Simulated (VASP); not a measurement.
# TaSnO3 (Pm-3m) in VASP: single point with r2SCAN+U

Aim: the single point of TaSnO3 with r2SCAN+U.

All numbers are computed with VASP 6.6.1; they aren't measurements. Logs are shortened: lines on timing, memory, paths and dates and some standing lists are left out, and cuts for length are marked.

## (1) The cell of the first run

It takes space group Pm-3m (No. 221, cubic). The conventional cell has a = 3.880 Å, b = 3.880 Å, c = 3.880 Å, α = 90.00°, β = 90.00°, γ = 90.00°. Ta (site symmetry m-3m) has 6 O at 1.94 Å within 2.6 Å. Sn (site symmetry m-3m) has 12 O at 2.74 Å and 8 Ta at 3.36 Å within 3.6 Å. Within 2.6 Å of O (site symmetry 4/mmm) lie 2 Ta at 1.94 Å.

## (2) Single point, r2SCAN+U, collinear spin

Contents of POSCAR:

```
TaSnO3
1.0
    3.8800006200      0.0000000000      0.0000000000
    0.0000000000      3.8800006200      0.0000000000
    0.0000000000      0.0000000000      3.8800006200
Ta Sn O
1 1 3
Direct
    0.5000000000      0.5000000000      0.5000000000
    0.0000000000      0.0000000000      0.0000000000
    0.0000000000      0.5000000000      0.5000000000
    0.5000000000      0.0000000000      0.5000000000
    0.5000000000      0.5000000000      0.0000000000
```

Contents of INCAR.step1:

```
SYSTEM = TaSnO3
PREC     = Accurate       ! precision mode
ENCUT    = 660            ! plane-wave cutoff, eV
ISMEAR   = 0              ! smearing method
SIGMA    = 0.05           ! smearing width, eV
LREAL    = .FALSE.        ! projectors in reciprocal space
LASPH    = .TRUE.         ! aspherical terms in the spheres
NELM     = 200            ! most SCF steps
ISPIN    = 2              ! spin polarisation
MAGMOM   = 1 0 0 0 0      ! initial moments
LMAXMIX  = 4              ! l up to which the mixer works
LDAU     = .TRUE.         ! DFT+U
LDAUTYPE = 2            
LDAUL    = 2 -1 -1        ! shell
LDAUU    = 1 0 0          ! U, eV
LDAUJ    = 0 0 0        
NBANDS   = 34             ! bands
GGA      = PE             ! functional
ALGO     = Normal         ! electronic algorithm
EDIFF    = 1E-5           ! SCF threshold, eV
LWAVE    = .TRUE.         ! write WAVECAR
LCHARG   = .FALSE.        ! write CHGCAR
GGA_COMPAT= .FALSE.
```

Contents of INCAR.step2:

```
SYSTEM = TaSnO3
PREC     = Accurate       ! precision mode
ENCUT    = 660            ! plane-wave cutoff, eV
EDIFF    = 1E-6           ! SCF threshold, eV
ISMEAR   = 0              ! smearing method
SIGMA    = 0.05           ! smearing width, eV
LREAL    = .FALSE.        ! projectors in reciprocal space
LASPH    = .TRUE.         ! aspherical terms in the spheres
NELM     = 200            ! most SCF steps
ALGO     = Normal         ! electronic algorithm
ISIF     = 2              ! what is computed and relaxed
LWAVE    = .FALSE.        ! write WAVECAR
LCHARG   = .FALSE.        ! write CHGCAR
ISPIN    = 2              ! spin polarisation
MAGMOM   = 1 0 0 0 0      ! initial moments
LORBIT   = 11             ! projections on sites
LMAXMIX  = 4              ! l up to which the mixer works
LDAU     = .TRUE.         ! DFT+U
LDAUTYPE = 2            
LDAUL    = 2 -1 -1        ! shell
LDAUU    = 1 0 0          ! U, eV
LDAUJ    = 0 0 0        
LDAUPRINT= 1            
METAGGA  = R2SCAN         ! meta-GGA
LMIXTAU  = .TRUE.       
NBANDS   = 34             ! bands
ISTART   = 1            
GGA_COMPAT= .FALSE.
```

Contents of KPOINTS:

```
regular mesh
0
G
  5 5 5
  0 0 0
```

Potentials or basis: VASP PAW PBE potentials, release 64 (Ta_sv_GW, Sn_d, O).

Run with:

```sh
> cat potpaw_PBE.64/Ta_sv_GW/POTCAR potpaw_PBE.64/Sn_d/POTCAR potpaw_PBE.64/O/POTCAR > POTCAR
> cp INCAR.step1 INCAR
> mpirun -np 1 vasp_std > vasp.out
> cp INCAR.step2 INCAR
> mpirun -np 1 vasp_std > vasp.out
```

OUTCAR:

```text
SYSTEM = TaSnO3
   PREC = Accurate
   ENCUT = 660
   EDIFF = 1E-6
   ISMEAR = 0
   LREAL = .FALSE.
   LASPH = .TRUE.
   NELM = 200
   ISIF = 2
   ISPIN = 2
   LORBIT = 11
   METAGGA = R2SCAN
   ISTART = 1

 ion  position               nearest neighbor table
   1  0.500  0.500  0.500-   3 1.94   4 1.94   5 1.94   5 1.94   4 1.94   3 1.94   2 3.36   2 3.36
                             2 3.36   2 3.36   2 3.36   2 3.36   2 3.36   2 3.36
   2  0.000  0.000  0.000-   3 2.74   4 2.74   5 2.74   3 2.74   4 2.74   3 2.74   5 2.74   3 2.74
                             4 2.74   5 2.74   4 2.74   5 2.74   1 3.36   1 3.36   1 3.36   1 3.36
   3  0.000  0.500  0.500-   1 1.94   1 1.94   2 2.74   2 2.74   2 2.74   2 2.74
   4  0.500  0.000  0.500-   1 1.94   1 1.94   2 2.74   2 2.74   2 2.74   2 2.74
   5  0.500  0.500  0.000-   1 1.94   1 1.94   2 2.74   2 2.74   2 2.74   2 2.74

  LATTYP: Found a simple cubic cell.
 ALAT       =     3.8800006200

  Lattice vectors:

 A1 = (   3.8800006200,   0.0000000000,   0.0000000000)
 A2 = (   0.0000000000,   3.8800006200,   0.0000000000)
 A3 = (   0.0000000000,   0.0000000000,   3.8800006200)

Analysis of symmetry for initial positions (statically):
=====================================================================
 Subroutine PRICEL returns:
 Original cell was already a primitive cell.

 Routine SETGRP: Setting up the symmetry group for a
 simple cubic supercell.

 Subroutine GETGRP returns: Found 48 space group operations
 (whereof 48 operations were pure point group operations)
 out of a pool of 48 trial point group operations.

The static configuration has the point symmetry O_h .

Analysis of symmetry for dynamics (positions and initial velocities):
=====================================================================
 Subroutine PRICEL returns:
 Original cell was already a primitive cell.

 Routine SETGRP: Setting up the symmetry group for a
 simple cubic supercell.

 Subroutine GETGRP returns: Found 48 space group operations
 (whereof 48 operations were pure point group operations)
 out of a pool of 48 trial point group operations.

The dynamic configuration has the point symmetry O_h .

Analysis of structural, dynamic, and magnetic symmetry:
=====================================================================
 Subroutine PRICEL returns:
 Original cell was already a primitive cell.

 Routine SETGRP: Setting up the symmetry group for a
 simple cubic supercell.

 Subroutine GETGRP returns: Found 48 space group operations
 (whereof 48 operations were pure point group operations)
 out of a pool of 48 trial point group operations.

The overall configuration has the point symmetry O_h .

 Subroutine INISYM returns: Found 48 space group operations
 (whereof 48 operations are pure point group operations),
 and found     1 'primitive' translations

----------------------------------------------------------------------------------------

                                     Primitive cell

  volume of cell :      58.4111

  direct lattice vectors                    reciprocal lattice vectors
     3.880000620  0.000000000  0.000000000     0.257731918  0.000000000  0.000000000
     0.000000000  3.880000620  0.000000000     0.000000000  0.257731918  0.000000000
     0.000000000  0.000000000  3.880000620     0.000000000  0.000000000  0.257731918

  length of vectors
     3.880000620  3.880000620  3.880000620     0.257731918  0.257731918  0.257731918

  position of ions in fractional coordinates (direct lattice)
     0.500000000  0.500000000  0.500000000
     0.000000000  0.000000000  0.000000000
     0.000000000  0.500000000  0.500000000
     0.500000000  0.000000000  0.500000000
     0.500000000  0.500000000  0.000000000

  ion indices of the primitive-cell ions
   primitive index   ion index
                 1           1
                 2           2
                 3           3
                 4           4
                 5           5
[... 74 lines left out ...]
   IALGO  =     38    algorithm
   IMIX   =      4    mixing-type and parameters
     AMIX     =   0.40;   BMIX     =  1.00
     AMIX_MAG =   1.60;   BMIX_MAG =  1.00
  volume/ion in A,a.u.               =      11.68        78.84
  Fermi-wavevector in a.u.,A,eV,Ry     =   1.500769  2.836042 30.644509  2.252308
  Thomas-Fermi vector in A             =   2.612227
   LORBIT       =     11    0 simple, 1 ext, 2 COOP (PROOUT), +10 PAW based schemes
 LDA+U is selected, type is set to LDAUTYPE =  2
   angular momentum for each species LDAUL =     2   -1   -1
   U (eV)           for each species LDAUU =   1.0  0.0  0.0
   J (eV)           for each species LDAUJ =   0.0  0.0  0.0
   METAGGA = R2SCAN    functional components
   LHFCALC =     F    Hartree Fock is set to
   AEXX    =    0.0000 exact exchange contribution
   IVDW    =     0    specifies the selected vdW correction
   LEPSILON=     F    determine dielectric tensor
   LRPA    =     F    only Hartree local field effects (RPA)
 spin polarized calculation
 Gauss-broadening in eV      SIGMA  =   0.05
  energy-cutoff  :      660.00
  volume of cell :       58.41
 maximum number of plane-waves:      2301
 NGX is ok and might be reduce to    36
   NGX = 17   NGY = 17   NGZ = 17

atom =   1  type =  1  l = 2

 onsite density matrix

spin component  1

  0.2243  0.0000 -0.0000 -0.0000 -0.0000
  0.0000  0.2243  0.0000  0.0000  0.0000
 -0.0000  0.0000  0.2789  0.0000  0.0000
 -0.0000  0.0000  0.0000  0.2243 -0.0000
 -0.0000  0.0000  0.0000 -0.0000  0.2789

spin component  2

  0.1583  0.0000  0.0000 -0.0000  0.0000
  0.0000  0.1583  0.0000  0.0000  0.0000
  0.0000  0.0000  0.2770  0.0000  0.0000
 -0.0000  0.0000  0.0000  0.1583 -0.0000
  0.0000  0.0000  0.0000 -0.0000  0.2770

 occupancies and eigenvectors

  o =  0.1583  v =  0.0000  0.0000  0.0000  0.0000  0.0000  0.0000 -0.6543  0.0000 -0.7562  0.0000      0.0000  0.0000  0.0000  0.0000  0.0000  0.0000  0.0000  0.0000  0.0000  0.0000
  o =  0.1583  v =  0.0000  0.0000  0.0000  0.0000  0.0000  0.0000 -0.7562 -0.0000  0.6543  0.0000      0.0000  0.0000  0.0000  0.0000  0.0000  0.0000  0.0000  0.0000  0.0000  0.0000
  o =  0.1583  v =  0.0000  0.0000  0.0000  0.0000  0.0000  1.0000  0.0000  0.0000  0.0000  0.0000      0.0000  0.0000  0.0000  0.0000  0.0000  0.0000  0.0000  0.0000  0.0000  0.0000
  o =  0.2243  v =  0.0000 -0.9278 -0.0000  0.3730 -0.0000  0.0000  0.0000  0.0000  0.0000  0.0000      0.0000  0.0000  0.0000  0.0000  0.0000  0.0000  0.0000  0.0000  0.0000  0.0000
  o =  0.2243  v =  0.0000 -0.3730 -0.0000 -0.9278  0.0000  0.0000  0.0000  0.0000  0.0000  0.0000      0.0000  0.0000  0.0000  0.0000  0.0000  0.0000  0.0000  0.0000  0.0000  0.0000
  o =  0.2243  v =  1.0000  0.0000  0.0000  0.0000  0.0000  0.0000  0.0000  0.0000  0.0000  0.0000      0.0000  0.0000  0.0000  0.0000  0.0000  0.0000  0.0000  0.0000  0.0000  0.0000
  o =  0.2770  v =  0.0000  0.0000  0.0000  0.0000  0.0000  0.0000  0.0000 -0.9996 -0.0000  0.0281      0.0000  0.0000  0.0000  0.0000  0.0000  0.0000  0.0000  0.0000  0.0000  0.0000
  o =  0.2770  v =  0.0000  0.0000  0.0000  0.0000  0.0000  0.0000  0.0000  0.0281  0.0000  0.9996      0.0000  0.0000  0.0000  0.0000  0.0000  0.0000  0.0000  0.0000  0.0000  0.0000
  o =  0.2789  v =  0.0000  0.0000 -0.9999  0.0000 -0.0110  0.0000  0.0000  0.0000  0.0000  0.0000      0.0000  0.0000  0.0000  0.0000  0.0000  0.0000  0.0000  0.0000  0.0000  0.0000
  o =  0.2789  v =  0.0000  0.0000 -0.0110  0.0000  0.9999  0.0000  0.0000  0.0000  0.0000  0.0000      0.0000  0.0000  0.0000  0.0000  0.0000  0.0000  0.0000  0.0000  0.0000  0.0000

 number of electron      45.0000008 magnetization       0.2816760

 Free energy of the ion-electron system (eV)
  ---------------------------------------------------
  ext. energy  EPLUGINS =         0.00000000
  ---------------------------------------------------
  free energy    TOTEN  =      -102.54090903 eV

  energy without entropy =     -102.53762604  energy(sigma->0) =     -102.53926753

 E-fermi :  11.3464     XC(G=0): -12.9112

 val. band max:       11.3120400268   @ k =   0.2000   0.2000   0.2000
 cond. band min:      11.3750347883   @ k =   0.4000   0.2000   0.0000
 fundamental gap:      0.0629947615
 Fermi energy:        11.3464361837

 spin component 1

 k-point     1 :       0.0000    0.0000    0.0000
  band No.  band energies     occupation
      1     -61.0834      1.00000
      2     -27.0724      1.00000
      3     -27.0724      1.00000
      4     -27.0724      1.00000
      5     -12.9318      1.00000
      6     -12.9318      1.00000
[... 359 lines left out ...]
     33      21.7947      0.00000
     34      23.7028      0.00000
 Fermi energy:        11.3464361837

 spin component 2

 k-point     1 :       0.0000    0.0000    0.0000
  band No.  band energies     occupation
      1     -60.9702      1.00000
      2     -26.8939      1.00000
      3     -26.8939      1.00000
      4     -26.8939      1.00000
      5     -12.9299      1.00000
      6     -12.9299      1.00000
[... 359 lines left out ...]
     33      21.8765      0.00000
     34      23.8488      0.00000

------------------------ aborting loop because EDIFF is reached ----------------------------------------

  FORCE on cell =-STRESS in cart. coord.  units (eV):
  Direction    XX          YY          ZZ          XY          YZ          ZX
  --------------------------------------------------------------------------------------
  -------------------------------------------------------------------------------------
  Total       12.5893126     12.5893126     12.5893126      0.0000000      0.0000000      0.0000000
  in kB      345.3164081    345.3164081    345.3164081      0.0000000      0.0000000      0.0000000
  external PRESSURE =     345.3164081 kB  Pullay stress =       0.0000000 kB

 VOLUME and BASIS-vectors are now :
 -----------------------------------------------------------------------------
  energy-cutoff  :      660.00
  volume of cell :       58.41
      direct lattice vectors                 reciprocal lattice vectors
     3.880000620  0.000000000  0.000000000     0.257731918  0.000000000  0.000000000
     0.000000000  3.880000620  0.000000000     0.000000000  0.257731918  0.000000000
     0.000000000  0.000000000  3.880000620     0.000000000  0.000000000  0.257731918

 POSITION                                       TOTAL-FORCE (eV/Angst)
 -----------------------------------------------------------------------------------
      1.94000      1.94000      1.94000         0.000000      0.000000      0.000000
      0.00000      0.00000      0.00000         0.000000      0.000000      0.000000
      0.00000      1.94000      1.94000         0.000000      0.000000      0.000000
      1.94000      0.00000      1.94000         0.000000      0.000000      0.000000
      1.94000      1.94000      0.00000         0.000000      0.000000      0.000000
 -----------------------------------------------------------------------------------
    total drift:                                0.000000      0.000000      0.000000

  FREE ENERGIE OF THE ION-ELECTRON SYSTEM (eV)
  ---------------------------------------------------
  free  energy   TOTEN  =      -102.5409090320 eV

  energy  without entropy=     -102.5376260363  energy(sigma->0) =     -102.53926753

 total charge

# of ion       s       p       d       f       tot
--------------------------------------------------
    1        2.774   6.129   2.208   0.308  11.419
    2        1.476   0.556  10.002   0.000  12.033
    3        1.586   3.567   0.000   0.000   5.153
    4        1.586   3.567   0.000   0.000   5.153
    5        1.586   3.567   0.000   0.000   5.153
--------------------------------------------------
tot          9.007  17.386  12.210   0.308  38.911

 magnetization (x)

# of ion       s       p       d       f       tot
--------------------------------------------------
    1        0.014   0.000   0.200   0.002   0.216
    2        0.001   0.006   0.002   0.000   0.008
    3        0.000   0.001   0.000   0.000   0.001
    4        0.000   0.001   0.000   0.000   0.001
    5        0.000   0.001   0.000   0.000   0.001
--------------------------------------------------
tot          0.015   0.008   0.202   0.002   0.227
```

It took 2.6 min on 1 thread of Intel Xeon Platinum 8488C (Sapphire Rapids), shared host; peak memory 0.3 GiB.

Results:

| Property | Result |
| --- | --- |
| Free energy | -102.5409 eV |
| Pressure | 34.5 GPa |
| Net moment | 0.28 μB per cell |
| Site moments | Ta +0.22; Sn +0.01; O +0.00 μB |
| Valence electrons inside the program's atomic spheres | Ta 11.42; Sn 12.03; O 5.15 |

Eigenvalues of the final occupation matrices:
```
    site  spin  trace               eigenvalues
site 1 d     1   1.23  0.22 0.22 0.22 0.28 0.28
site 1 d     2   1.03  0.16 0.16 0.16 0.28 0.28
```

Caveat: the cell stands under pressure; the PAW data sets were made with another functional, which shifts forces and pressure a little; spin-orbit coupling is left out, which moves the levels of the heavy elements.
